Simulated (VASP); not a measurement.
# ScGa3 (Pm-3m) in VASP: single point with PBEsol

Aim: the single point of ScGa3 with PBEsol.

Everything below comes from runs of VASP 6.6.1. Logs are shortened: lines on timing, memory, paths and dates and some standing lists are left out, and cuts for length are marked.

## (1) The cell of the first run

The structure is cubic, space group Pm-3m (No. 221). Conventional cell: a = 4.049 Å, b = 4.049 Å, c = 4.049 Å, α = 90.00°, β = 90.00°, γ = 90.00°. Sc (site symmetry m-3m) has 12 Ga at 2.86 Å within 3.8 Å. Within 3.8 Å of Ga (site symmetry 4/mmm) lie 4 Sc at 2.86 Å and 8 Ga at 2.86 Å.

## (2) Single point, PBEsol

Contents of INCAR:

```
ALGO = Normal
EDIFF = 1E-6
ENCUT = 500
GGA = PS
GGA_COMPAT = F
ISIF = 2
ISMEAR = 0
LASPH = T
LCHARG = F
LREAL = F
LWAVE = F
NBANDS = 33
NELM = 120
PREC = Accurate
SIGMA = 0.1
```

Contents of KPOINTS:

```
k-points
0
Gamma
  10 10 10
```

Contents of POSCAR:

```
ScGa3
1.0
    4.0485697919      0.0000000000      0.0000000000
    0.0000000000      4.0485697919      0.0000000000
    0.0000000000      0.0000000000      4.0485697919
Sc Ga
1 3
Direct
    0.0000000000      0.0000000000      0.0000000000
    0.0000000000      0.5000000000      0.5000000000
    0.5000000000      0.0000000000      0.5000000000
    0.5000000000      0.5000000000      0.0000000000
```

Potentials or basis: VASP PAW PBE potentials, release 64 (Sc_sv, Ga_d).

On the command line:

```bash
$ cat potpaw_PBE.64/Sc_sv/POTCAR potpaw_PBE.64/Ga_d/POTCAR > POTCAR
$ mpirun -np 1 vasp_std > vasp.out
```

OUTCAR:

```text
EDIFF = 1E-6
   ENCUT = 500
   GGA = PS
   ISIF = 2
   ISMEAR = 0
   LASPH = T
   LREAL = F
   NELM = 120
   PREC = Accurate

 ion  position               nearest neighbor table
   1  0.000  0.000  0.000-   2 2.86   3 2.86   4 2.86   2 2.86   3 2.86   2 2.86   4 2.86   2 2.86
                             3 2.86   4 2.86   3 2.86   4 2.86
   2  0.000  0.500  0.500-   1 2.86   3 2.86   4 2.86   1 2.86   4 2.86   1 2.86   3 2.86   1 2.86
                             3 2.86   4 2.86   4 2.86   3 2.86
   3  0.500  0.000  0.500-   1 2.86   2 2.86   4 2.86   1 2.86   4 2.86   2 2.86   4 2.86   4 2.86
                             1 2.86   2 2.86   1 2.86   2 2.86
   4  0.500  0.500  0.000-   1 2.86   2 2.86   3 2.86   2 2.86   3 2.86   1 2.86   3 2.86   3 2.86
                             1 2.86   2 2.86   2 2.86   1 2.86

  LATTYP: Found a simple cubic cell.
 ALAT       =     4.0485697919

  Lattice vectors:

 A1 = (   4.0485697919,   0.0000000000,   0.0000000000)
 A2 = (   0.0000000000,   4.0485697919,   0.0000000000)
 A3 = (   0.0000000000,   0.0000000000,   4.0485697919)

Analysis of symmetry for initial positions (statically):
=====================================================================
 Subroutine PRICEL returns:
 Original cell was already a primitive cell.

 Routine SETGRP: Setting up the symmetry group for a
 simple cubic supercell.

 Subroutine GETGRP returns: Found 48 space group operations
 (whereof 48 operations were pure point group operations)
 out of a pool of 48 trial point group operations.

The static configuration has the point symmetry O_h .

Analysis of symmetry for dynamics (positions and initial velocities):
=====================================================================
 Subroutine PRICEL returns:
 Original cell was already a primitive cell.

 Routine SETGRP: Setting up the symmetry group for a
 simple cubic supercell.

 Subroutine GETGRP returns: Found 48 space group operations
 (whereof 48 operations were pure point group operations)
 out of a pool of 48 trial point group operations.

The dynamic configuration has the point symmetry O_h .

 Subroutine INISYM returns: Found 48 space group operations
 (whereof 48 operations are pure point group operations),
 and found     1 'primitive' translations
[... 94 lines left out ...]
   LNONCOLLINEAR =      F non collinear calculations
   LSORBIT =      F    spin-orbit coupling
   LASPH  =      T    aspherical Exc in radial PAW
   ENCUT  =  500.0 eV  36.75 Ry    6.06 a.u.   7.38  7.38  7.38*2*pi/ulx,y,z
   NELM   =    120;   NELMIN=  2; NELMDL= -5     # of ELM steps
   EDIFF  = 0.1E-05   stopping-criterion for ELM
   LREAL  =      F    real-space projection
   EDIFFG = 0.1E-04   stopping-criterion for IOM
   NSW    =      0    number of steps for IOM
   IBRION =     -1    ionic relax: 0-MD 1-quasi-New 2-CG
   NFREE  =      0    steps in history (QN), initial steepest desc. (CG)
   ISIF   =      2    stress and relaxation
   ISYM   =      2    0-nonsym 1-usesym 2-fastsym
   POTIM  = 0.5000    time-step for ionic-motion
   TEBEG  =    0.0;   TEEND  =   0.0 temperature during run
   PSTRESS=    0.0 pullay stress
   NELECT =      50.0000    total number of electrons
   NUPDOWN=      -1.0000    fix difference up-down
   EMIN   =  10.00;   EMAX   =-10.00  energy-range for DOS
   EFERMI =   0.00;   METHOD = LEGACY
   ISMEAR =     0;   SIGMA  =   0.10  broadening in eV -4-tet -1-fermi 0-gaus
   EFERMI_NEDOS =   21; number of points for ismear=-14 and -15
   IALGO  =     38    algorithm
   IMIX   =      4    mixing-type and parameters
     AMIX     =   0.40;   BMIX     =  1.00
     AMIX_MAG =   1.60;   BMIX_MAG =  1.00
  volume/ion in A,a.u.               =      16.59       111.95
  Fermi-wavevector in a.u.,A,eV,Ry     =   1.489692  2.815110 30.193815  2.219183
  Thomas-Fermi vector in A             =   2.602568
   LORBIT       =      0    0 simple, 1 ext, 2 COOP (PROOUT), +10 PAW based schemes
   GGA     = PS    functional components
   LHFCALC =     F    Hartree Fock is set to
   AEXX    =    0.0000 exact exchange contribution
   IVDW    =     0    specifies the selected vdW correction
   LEPSILON=     F    determine dielectric tensor
   LRPA    =     F    only Hartree local field effects (RPA)
 non-spin polarized calculation
 Gauss-broadening in eV      SIGMA  =   0.10
  energy-cutoff  :      500.00
  volume of cell :       66.36
 maximum number of plane-waves:      1743
 NGX is ok and might be reduce to    30
   NGX = 15   NGY = 15   NGZ = 15

 number of electron      50.0000062 magnetization

 Free energy of the ion-electron system (eV)
  ---------------------------------------------------
  ext. energy  EPLUGINS =         0.00000000
  ---------------------------------------------------
  free energy    TOTEN  =       -18.86726671 eV

  energy without entropy =      -18.85997552  energy(sigma->0) =      -18.86362112

 E-fermi :   6.6724     XC(G=0): -11.8002

 val. band max:        6.5970668218   @ k =   0.2000   0.1000   0.0000
 cond. band min:       6.6754637477   @ k =   0.5000   0.5000   0.1000
 fundamental gap:      0.0783969259
 Fermi energy:         6.6723833093

 k-point     1 :       0.0000    0.0000    0.0000
  band No.  band energies     occupation
      1     -42.3537      2.00000
      2     -21.1382      2.00000
      3     -21.1382      2.00000
      4     -21.1382      2.00000
      5      -8.5379      2.00000
      6      -8.5074      2.00000
[... 853 lines left out ...]
     32      11.6430      0.00000
     33      12.6554      0.00000

 [... further k-points ...]

------------------------ aborting loop because EDIFF is reached ----------------------------------------

  FORCE on cell =-STRESS in cart. coord.  units (eV):
  Direction    XX          YY          ZZ          XY          YZ          ZX
  --------------------------------------------------------------------------------------
  -------------------------------------------------------------------------------------
  Total        0.0828404      0.0828404      0.0828404      0.0000000     -0.0000000      0.0000000
  in kB        2.0000821      2.0000821      2.0000821      0.0000000     -0.0000000      0.0000000
  external PRESSURE =       2.0000821 kB  Pullay stress =       0.0000000 kB

 VOLUME and BASIS-vectors are now :
 -----------------------------------------------------------------------------
  energy-cutoff  :      500.00
  volume of cell :       66.36
      direct lattice vectors                 reciprocal lattice vectors
     4.048569792  0.000000000  0.000000000     0.247000806  0.000000000  0.000000000
     0.000000000  4.048569792  0.000000000     0.000000000  0.247000806  0.000000000
     0.000000000  0.000000000  4.048569792     0.000000000  0.000000000  0.247000806

 POSITION                                       TOTAL-FORCE (eV/Angst)
 -----------------------------------------------------------------------------------
      0.00000      0.00000      0.00000         0.000000      0.000000      0.000000
      0.00000      2.02428      2.02428         0.000000      0.000000      0.000000
      2.02428      0.00000      2.02428         0.000000      0.000000      0.000000
      2.02428      2.02428      0.00000         0.000000      0.000000      0.000000
 -----------------------------------------------------------------------------------
    total drift:                                0.000000      0.000000     -0.000000

  FREE ENERGIE OF THE ION-ELECTRON SYSTEM (eV)
  ---------------------------------------------------
  free  energy   TOTEN  =       -18.8672667087 eV

  energy  without entropy=      -18.8599755215  energy(sigma->0) =      -18.86362112
```

stdout:

```text
POSCAR found type information on POSCAR ScGa
 POSCAR found :  2 types and       4 ions
 scaLAPACK will be used
 -----------------------------------------------------------------------------
|                                                                             |
|                                                                             |
|     You enforced a specific xc type in the INCAR file but a different       |
|     I HOPE YOU KNOW WHAT YOU ARE DOING!                                     |
|                                                                             |
 -----------------------------------------------------------------------------

 LDA part: xc-table for (Slater+PW92), standard interpolation
 POSCAR, INCAR and KPOINTS ok, starting setup
 FFT: planning ... GRIDC
 FFT: planning ... GRID_SOFT
 FFT: planning ... GRID
 WAVECAR not read
 entering main loop
```

It took 72 s on 1 thread of Intel Xeon Platinum 8488C (Sapphire Rapids), shared host; peak memory 0.24 GiB.

Results:

```yaml
Free_energy: -18.8673 eV
Pressure: 0.2 GPa
Band_gap_on_the_k_mesh: zero (bands 25 and 26 overlap by 3.61 eV)
```

Caveat: the PAW data sets were made with another functional, which shifts forces and pressure a little.

The gap in the log of VASP goes by the Fermi energy; the results here count the filled bands.